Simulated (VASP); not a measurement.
# Si (P6/mmm) in VASP: a series of runs, part 2 of 2

VASP 6.6.1. Earlier steps stand in the parts before.

## Step 3: Single point, PBEsol

This run uses another cell than the first one, of 14.72 Å³/atom.

Input file INCAR:

```
  PREC = Accurate
  ENCUT = 520
  EDIFF = 1E-6
  ISMEAR = 1
  SIGMA = 0.15
  LREAL = F
  LASPH = T
  NELM = 80
  ALGO = Normal
  ISIF = 2
  LWAVE = F
  LCHARG = F
  GGA = PS
  NBANDS = 8
```

Input file KPOINTS:

```
Automatic mesh
0
Gamma
  12 12 11
```

Input file POSCAR:

```
Si
1.0
    2.6126046958      0.0000000000      0.0000000000
   -1.3063023479      2.2625820366      0.0000000000
    0.0000000000      0.0000000000      2.4896807255
Si
1
Direct
    0.0000000000      0.0000000000      0.0000000000
```

Potentials or basis: VASP PAW PBE potentials, release 64 (Si).

On the command line:

```
cat potpaw_PBE.64/Si/POTCAR > POTCAR
mpirun -np 1 vasp_std > vasp.out
```

OUTCAR:

```text
PREC = Accurate
   ENCUT = 520
   EDIFF = 1E-6
   ISMEAR = 1
   LREAL = F
   LASPH = T
   NELM = 80
   ISIF = 2
   GGA = PS

 ion  position               nearest neighbor table
   1  0.000  0.000  0.000-

  LATTYP: Found a hexagonal cell.
 ALAT       =     2.6126046958
 C/A-ratio  =     0.9529496481

  Lattice vectors:

 A1 = (   2.6126046958,   0.0000000000,   0.0000000000)
 A2 = (  -1.3063023479,   2.2625820366,   0.0000000000)
 A3 = (   0.0000000000,   0.0000000000,   2.4896807255)

Analysis of symmetry for initial positions (statically):
=====================================================================
 Subroutine PRICEL returns:
 Original cell was already a primitive cell.

 Routine SETGRP: Setting up the symmetry group for a
 hexagonal supercell.

 Subroutine GETGRP returns: Found 24 space group operations
 (whereof 24 operations were pure point group operations)
 out of a pool of 24 trial point group operations.

The static configuration has the point symmetry D_6h.

Analysis of symmetry for dynamics (positions and initial velocities):
=====================================================================
 Subroutine PRICEL returns:
 Original cell was already a primitive cell.

 Routine SETGRP: Setting up the symmetry group for a
 hexagonal supercell.

 Subroutine GETGRP returns: Found 24 space group operations
 (whereof 24 operations were pure point group operations)
 out of a pool of 24 trial point group operations.

The dynamic configuration has the point symmetry D_6h.

 Subroutine INISYM returns: Found 24 space group operations
 (whereof 24 operations are pure point group operations),
 and found     1 'primitive' translations

----------------------------------------------------------------------------------------

                                     Primitive cell

  volume of cell :      14.7171

  direct lattice vectors                    reciprocal lattice vectors
     2.612604696  0.000000000  0.000000000     0.382759781  0.220986462  0.000000000
    -1.306302348  2.262582037  0.000000000     0.000000000  0.441972925  0.000000000
     0.000000000  0.000000000  2.489680725     0.000000000  0.000000000  0.401657927

  length of vectors
     2.612604696  2.612604696  2.489680725     0.441972925  0.441972925  0.401657927

  position of ions in fractional coordinates (direct lattice)
     0.000000000  0.000000000  0.000000000

  ion indices of the primitive-cell ions
   primitive index   ion index
                 1           1

----------------------------------------------------------------------------------------

 KPOINTS: Automatic mesh

Automatic generation of k-mesh.
 Grid dimensions read from file:
 generate k-points for:   12   12   11

 Generating k-lattice:

  Cartesian coordinates                     Fractional coordinates (reciprocal lattice)
     0.031896648  0.018415539  0.000000000     0.083333333  0.000000000  0.000000000
     0.000000000  0.036831077  0.000000000     0.000000000  0.083333333  0.000000000
     0.000000000  0.000000000  0.036514357     0.000000000  0.000000000  0.090909091

  Length of vectors
     0.036831077  0.036831077  0.036514357

  Shift w.r.t. Gamma in fractional coordinates (k-lattice)
     0.000000000  0.000000000  0.000000000

 Subroutine IBZKPT returns following result:
 ===========================================

 Found    114 irreducible k-points:

 Following reciprocal coordinates:
            Coordinates               Weight
  0.000000  0.000000  0.000000      1.000000
  0.083333  0.000000  0.000000      6.000000
  0.166667  0.000000  0.000000      6.000000
  0.250000  0.000000  0.000000      6.000000
  0.333333  0.000000  0.000000      6.000000
  0.416667  0.000000  0.000000      6.000000
[... 16 lines left out ...]
  0.250000  0.000000  0.090909     12.000000
  0.333333  0.000000  0.090909     12.000000
 [... further k-points ...]
   k-points           NKPTS =    114   k-points in BZ     NKDIM =    114   number of bands    NBANDS=      8
[... 32 lines left out ...]
   ISMEAR =     1;   SIGMA  =   0.15  broadening in eV -4-tet -1-fermi 0-gaus
   EFERMI_NEDOS =   21; number of points for ismear=-14 and -15
   IALGO  =     38    algorithm
   IMIX   =      4    mixing-type and parameters
     AMIX     =   0.40;   BMIX     =  1.00
     AMIX_MAG =   1.60;   BMIX_MAG =  1.00
  volume/ion in A,a.u.               =      14.72        99.32
  Fermi-wavevector in a.u.,A,eV,Ry     =   1.060444  2.003948 15.300306  1.124541
  Thomas-Fermi vector in A             =   2.195825
   LORBIT       =      0    0 simple, 1 ext, 2 COOP (PROOUT), +10 PAW based schemes
   GGA     = PS    functional components
   LHFCALC =     F    Hartree Fock is set to
   AEXX    =    0.0000 exact exchange contribution
   IVDW    =     0    specifies the selected vdW correction
   LEPSILON=     F    determine dielectric tensor
   LRPA    =     F    only Hartree local field effects (RPA)
 non-spin polarized calculation
 Methfessel and Paxton  Order N= 1 SIGMA  =   0.15
  energy-cutoff  :      520.00
  volume of cell :       14.72
 maximum number of plane-waves:       411
 NGX is ok and might be reduce to    20
   NGX =  9   NGY =  9   NGZ =  9

 number of electron       4.0000000 magnetization

 Free energy of the ion-electron system (eV)
  ---------------------------------------------------
  ext. energy  EPLUGINS =         0.00000000
  ---------------------------------------------------
  free energy    TOTEN  =        -5.55702236 eV

  energy without entropy =       -5.55730334  energy(sigma->0) =       -5.55711602

 E-fermi :   9.5324     XC(G=0): -11.1183

 val. band max:        9.4928695525   @ k =   0.3333   0.2500   0.4545
 cond. band min:       9.7057994082   @ k =   0.4167   0.1667   0.0000
 fundamental gap:      0.2129298557
 Fermi energy:         9.5323925708

 k-point     1 :       0.0000    0.0000    0.0000
  band No.  band energies     occupation
      1      -4.5178      2.00000
      2      16.9939      0.00000
      3      17.1882      0.00000
      4      20.1669      0.00000
      5      20.1669      0.00000
      6      21.9850      0.00000
      7      21.9850      0.00000
      8      27.3432      0.00000

 k-point     2 :       0.0833    0.0000    0.0000
  band No.  band energies     occupation
      1      -4.3214      2.00000
      2      16.3163      0.00000
      3      17.3535      0.00000
      4      18.8784      0.00000
      5      19.0041      0.00000
      6      22.0286      0.00000
      7      23.4869      0.00000
      8      29.1636      0.00000
[... 221 lines left out ...]
 k-point    23 :       0.2500    0.0000    0.0909
  band No.  band energies     occupation
      1      -2.5705      2.00000
      2      10.7759     -0.00000
      3      15.4559      0.00000
      4      16.5545      0.00000
      5      19.0308      0.00000
      6      24.4138      0.00000
      7      28.4087      0.00000
      8      28.8761      0.00000

 k-point    24 :       0.3333    0.0000    0.0909
  band No.  band energies     occupation
      1      -1.2169      2.00000
      2       7.8117      2.00000
      3      15.7190      0.00000
      4      15.9057      0.00000
      5      18.8930      0.00000
      6      25.4886      0.00000
      7      26.1541      0.00000
      8      31.7674      0.00000

 [... further k-points ...]
[... 5 lines left out ...]
  --------------------------------------------------------------------------------------
  -------------------------------------------------------------------------------------
  Total        0.0141955      0.0141955      0.0144686     -0.0000000     -0.0000000      0.0000000
  in kB        1.5453954      1.5453954      1.5751309     -0.0000000     -0.0000000      0.0000000
  external PRESSURE =       1.5553073 kB  Pullay stress =       0.0000000 kB

 VOLUME and BASIS-vectors are now :
 -----------------------------------------------------------------------------
  energy-cutoff  :      520.00
  volume of cell :       14.72
      direct lattice vectors                 reciprocal lattice vectors
     2.612604696  0.000000000  0.000000000     0.382759781  0.220986462  0.000000000
    -1.306302348  2.262582037  0.000000000     0.000000000  0.441972925  0.000000000
     0.000000000  0.000000000  2.489680725     0.000000000  0.000000000  0.401657927

 POSITION                                       TOTAL-FORCE (eV/Angst)
 -----------------------------------------------------------------------------------
      0.00000      0.00000      0.00000        -0.000000      0.000000      0.000000
 -----------------------------------------------------------------------------------
    total drift:                               -0.000000      0.000000      0.000000

  FREE ENERGIE OF THE ION-ELECTRON SYSTEM (eV)
  ---------------------------------------------------
  free  energy   TOTEN  =        -5.5570223562 eV

  energy  without entropy=       -5.5573033413  energy(sigma->0) =       -5.55711602
```

stdout:

```text
POSCAR found type information on POSCAR Si
 POSCAR found :  1 types and       1 ions
 scaLAPACK will be used
 -----------------------------------------------------------------------------
|                                                                             |
|                                                                             |
|     You enforced a specific xc type in the INCAR file but a different       |
|     I HOPE YOU KNOW WHAT YOU ARE DOING!                                     |
|                                                                             |
 -----------------------------------------------------------------------------

 LDA part: xc-table for (Slater+PW92), standard interpolation
 POSCAR, INCAR and KPOINTS ok, starting setup
 FFT: planning ... GRIDC
 FFT: planning ... GRID_SOFT
 FFT: planning ... GRID
 WAVECAR not read
 entering main loop
```

Run time: 6.9 s. Hardware: 1 thread of Intel Xeon Platinum 8488C (Sapphire Rapids), shared host; peak memory 0.12 GiB.

What came out:

* Free energy: -5.5570 eV
* Pressure: 0.2 GPa
* Band gap on the k mesh: zero (bands 2 and 3 overlap by 11.95 eV)

Levels at points of the mesh, in eV from the Fermi level:
| k point | band 1 | band 2 | band 3 | band 4 | band 5 | band 6 |
| --- | --- | --- | --- | --- | --- | --- |
| (0.00, 0.00, 0.00) | -14.05 | 7.46 | 7.66 | 10.63 | 10.63 | 12.45 |
| (0.50, 0.00, 0.00) | -7.45 | -6.73 | 5.36 | 6.68 | 12.60 | 14.87 |

Caveat: the PAW data sets were made with another functional, which shifts forces and pressure a little.

## Step 4: Relaxation of cell and atoms, PBEsol

This run uses another cell than the first one, of 13.12 Å³/atom.

Input file INCAR:

```
SYSTEM = Si
PREC     = Accurate       ! precision mode
ENCUT    = 600            ! plane-wave cutoff, eV
EDIFF    = 1E-6           ! SCF threshold, eV
ISMEAR   = 1              ! smearing method
SIGMA    = 0.15           ! smearing width, eV
LREAL    = .FALSE.        ! projectors in reciprocal space
LASPH    = .TRUE.         ! aspherical terms in the spheres
NELM     = 60             ! most SCF steps
ALGO     = Normal         ! electronic algorithm
ISIF     = 3              ! what is computed and relaxed
LWAVE    = .FALSE.        ! write WAVECAR
LCHARG   = .FALSE.        ! write CHGCAR
GGA      = PS             ! functional
IBRION   = 2              ! ionic algorithm
NSW      = 100            ! ionic steps
EDIFFG   = -0.03          ! ionic threshold
```

Input file KPOINTS:

```
Automatic mesh
0
G
  12 12 11
  0 0 0
```

Input file POSCAR:

```
Si
1.0
    2.5270000000      0.0000000000      0.0000000000
   -1.2635000000      2.1884461954      0.0000000000
    0.0000000000      0.0000000000      2.3730000000
Si
1
Direct
    0.0000000000      0.0000000000      0.0000000000
```

On the command line:

```
cat potpaw_PBE.64/Si/POTCAR > POTCAR
mpirun -np 1 vasp_std > vasp.out
```

Run time: 16 s. Hardware: 1 thread of Intel Xeon Platinum 8488C (Sapphire Rapids), shared host; peak memory 0.12 GiB.

The run converged. Its results:

```
Free energy                           : -5.5569 eV
Relaxed volume                        : 14.71 Å³/atom
Relaxed cell                          : a = 2.613 Å, b = 2.613 Å, c = 2.489 Å, α = 90.00°, β = 90.00°, γ = 120.00°
Space group after relaxing (to 0.1 Å) : P6/mmm (No. 191)
Energy gained by relaxing             : 84.2 meV/atom
Ionic steps                           : 6
Pressure after relaxing               : 0.2 GPa
Band gap on the k mesh                : zero (bands 2 and 3 overlap by 11.96 eV)
```

Stress tensor (GPa, compression positive):
```
0.15 0.00 0.00
0.00 0.15 0.00
0.00 0.00 0.26
```

Step by step:
```csv
step,energy change (eV),largest force (eV/Å),pressure (GPa),volume (Å³)
1,0.0000,0.0000,17.81,13.12
2,-0.0416,0.0000,-8.39,16.09
3,-0.0841,0.0000,0.05,14.73
4,-0.0841,0.0000,0.32,14.69
5,-0.0842,0.0000,0.14,14.72
6,-0.0842,0.0000,0.19,14.71
```

Final structure:
```cif
data_structure
_symmetry_space_group_name_H-M 'P 1'
_symmetry_Int_Tables_number 1
_cell_length_a 2.6125
_cell_length_b 2.6125
_cell_length_c 2.4892
_cell_angle_alpha 90.000
_cell_angle_beta 90.000
_cell_angle_gamma 120.000
_cell_volume 14.71
loop_
_atom_site_label
_atom_site_type_symbol
_atom_site_fract_x
_atom_site_fract_y
_atom_site_fract_z
_atom_site_occupancy
Si1 Si 0.00000 0.00000 0.00000 1
```

Levels at points of the mesh, in eV from the Fermi level:
| k point | band 1 | band 2 | band 3 | band 4 | band 5 | band 6 |
| --- | --- | --- | --- | --- | --- | --- |
| (0.00, 0.00, 0.00) | -14.05 | 7.46 | 7.66 | 10.63 | 10.63 | 12.45 |
| (0.50, 0.00, 0.00) | -7.46 | -6.74 | 5.36 | 6.68 | 12.61 | 14.88 |

Caveat: the PAW data sets were made with another functional, which shifts forces and pressure a little. Zero-point motion and thermal expansion aren't in these numbers.

## Step 5: Relaxation of cell and atoms, PBEsol, target pressure 10 GPa, at which the enthalpy is minimised

This run uses another cell than the first one, of 13.12 Å³/atom.

Input file INCAR:

```
SYSTEM = Si
PREC = Accurate
ENCUT = 600
EDIFF = 1E-6
ISMEAR = 1
SIGMA = 0.15
LREAL = .False.
LASPH = .True.
NELM = 80
ALGO = Normal
ISIF = 3
LWAVE = .False.
LCHARG = .False.
GGA = PS
IBRION = 2
NSW = 100
EDIFFG = -0.03
PSTRESS = 100.0
```

Input file KPOINTS:

```
regular mesh
0
Gamma
  12 12 11
  0 0 0
```

POSCAR is that of step 4.

On the command line:

```
cat potpaw_PBE.64/Si/POTCAR > POTCAR
mpirun -np 1 vasp_std > vasp.out
```

Run time: 12 s. Hardware: 1 thread of Intel Xeon Platinum 8488C (Sapphire Rapids), shared host; peak memory 0.13 GiB.

Results (log left out):

```
Free energy                                                : -5.5280 eV
Relaxed volume                                             : 13.72 Å³/atom
Relaxed cell                                               : a = 2.551 Å, b = 2.551 Å, c = 2.435 Å, α = 90.00°, β = 90.00°, γ = 120.00°
Space group after relaxing (to 0.1 Å)                      : P6/mmm (No. 191)
Energy change on relaxing (the run minimises the enthalpy) : -55.3 meV/atom
Ionic steps                                                : 3
Pressure after relaxing                                    : 9.8 GPa
Band gap on the k mesh                                     : zero (bands 2 and 3 overlap by 12.32 eV)
```

Stress tensor (GPa, compression positive):
```
9.71 0.00 0.00
0.00 9.71 0.00
0.00 0.00 9.84
```

Step by step:
| step | energy change (eV) | largest force (eV/Å) | pressure (GPa) | volume (Å³) |
| --- | --- | --- | --- | --- |
| 1 | 0.0000 | 0.0000 | 17.81 | 13.12 |
| 2 | -0.0774 | 0.0000 | 3.00 | 14.37 |
| 3 | -0.0553 | 0.0000 | 9.75 | 13.72 |

Final structure:
```
Si
1.0
     2.55100    0.00000    0.00000
    -1.27550    2.20923    0.00000
     0.00000    0.00000    2.43517
Si
1
Direct
  0.00000 0.00000 0.00000
```

Levels at points of the mesh, in eV from the Fermi level:
```csv
k point,band 1,band 2,band 3,band 4,band 5
"(0.00, 0.00, 0.00)",-14.71,7.47,8.06,11.45,11.45
"(0.50, 0.00, 0.00)",-7.64,-7.20,5.71,6.75,13.49
```

Caveat: the cell is relaxed towards a set pressure, so the run minimises the enthalpy, not the energy; the PAW data sets were made with another functional, which shifts forces and pressure a little. Zero-point motion and thermal expansion aren't in these numbers.

## Step 6: Relaxation of cell and atoms, PBEsol, target pressure 20 GPa, at which the enthalpy is minimised

This run uses another cell than the first one, of 13.12 Å³/atom.

Input file INCAR:

```
PREC = Accurate
ENCUT = 600
EDIFF = 1E-7
ISMEAR = 1
SIGMA = 0.15
LREAL = F
LASPH = T
NELM = 60
ALGO = Normal
ISIF = 3
LWAVE = F
LCHARG = F
GGA = PS
IBRION = 2
NSW = 100
EDIFFG = -0.03
PSTRESS = 200.0
```

Input file KPOINTS:

```
regular mesh
0
Gamma
  12 12 11
```

POSCAR is that of step 5.

Potentials or basis: VASP PAW PBE potentials, release 64 (Si).

On the command line:

```
cat potpaw_PBE.64/Si/POTCAR > POTCAR
mpirun -np 1 vasp_std > vasp.out
```

Run time: 12 s. Hardware: 1 thread of Intel Xeon Platinum 8488C (Sapphire Rapids), shared host; peak memory 0.12 GiB.

The run converged. Its results:

```
Free energy                                                : -5.4556 eV
Relaxed volume                                             : 12.94 Å³/atom
Relaxed cell                                               : a = 2.499 Å, b = 2.499 Å, c = 2.391 Å, α = 90.00°, β = 90.00°, γ = 120.00°
Space group after relaxing (to 0.1 Å)                      : P6/mmm (No. 191)
Energy change on relaxing (the run minimises the enthalpy) : +17.1 meV/atom
Ionic steps                                                : 3
Pressure after relaxing                                    : 20.3 GPa
Band gap on the k mesh                                     : zero (bands 2 and 3 overlap by 12.63 eV)
```

Stress tensor (GPa, compression positive):
```
20.24  0.00  0.00
 0.00 20.24  0.00
 0.00  0.00 20.35
```

Step by step:
```
step  energy change (eV)  largest force (eV/Å)  pressure (GPa)  volume (Å³)
   1              0.0000                0.0000           17.81        13.12
   2              0.0414                0.0000           22.73        12.78
   3              0.0171                0.0000           20.27        12.94
```

Final structure:
```cif
data_structure
_symmetry_space_group_name_H-M 'P 1'
_symmetry_Int_Tables_number 1
_cell_length_a 2.4995
_cell_length_b 2.4995
_cell_length_c 2.3913
_cell_angle_alpha 90.000
_cell_angle_beta 90.000
_cell_angle_gamma 120.000
_cell_volume 12.94
loop_
_atom_site_label
_atom_site_type_symbol
_atom_site_fract_x
_atom_site_fract_y
_atom_site_fract_z
_atom_site_occupancy
Si1 Si 0.00000 0.00000 0.00000 1
```

Levels at points of the mesh, in eV from the Fermi level:
| k point | band 1 | band 2 | band 3 | band 4 | band 5 |
| --- | --- | --- | --- | --- | --- |
| (0.00, 0.00, 0.00) | -15.30 | 7.44 | 8.37 | 12.18 | 12.18 |
| (0.50, 0.00, 0.00) | -7.82 | -7.62 | 6.03 | 6.79 | 14.24 |

Caveat: the cell is relaxed towards a set pressure, so the run minimises the enthalpy, not the energy; the PAW data sets were made with another functional, which shifts forces and pressure a little.

## Step 7: The runs side by side

```csv
task,cell,cutoff (eV),gap on the mesh (eV),pressure (GPa)
single point,"a = 2.548, b = 2.548, c = 2.433 Å, angles 90.0, 90.0, 120.0°, 1 atom",520,none,10.2
single point,"a = 2.613, b = 2.613, c = 2.490 Å, angles 90.0, 90.0, 120.0°, 1 atom",520,none,0.2
relaxation of cell and atoms,"relaxed from a = 2.527, b = 2.527, c = 2.373 Å, angles 90.0, 90.0, 120.0°, 1 atom",600,none,0.2
relaxation of cell and atoms,"relaxed to 10 GPa from a = 2.527, b = 2.527, c = 2.373 Å, angles 90.0, 90.0, 120.0°, 1 atom",600,none,9.8
relaxation of cell and atoms,"relaxed to 20 GPa from a = 2.527, b = 2.527, c = 2.373 Å, angles 90.0, 90.0, 120.0°, 1 atom",600,none,20.3
```

Alike in all rows: level PBEsol; potentials or basis VASP PAW PBE potentials, release 64 (Si); no spin polarisation; k mesh 12 × 12 × 11; smearing methfessel-paxton 0.15 eV.

Caveats: the PAW data sets were made with another functional, which shifts forces and pressure a little; the cell is relaxed towards a set pressure, so the run minimises the enthalpy, not the energy (at least some runs); the cell stands under pressure (at least some runs).

Total energies depend on the potentials used, so only differences within one code and one set of settings carry meaning.
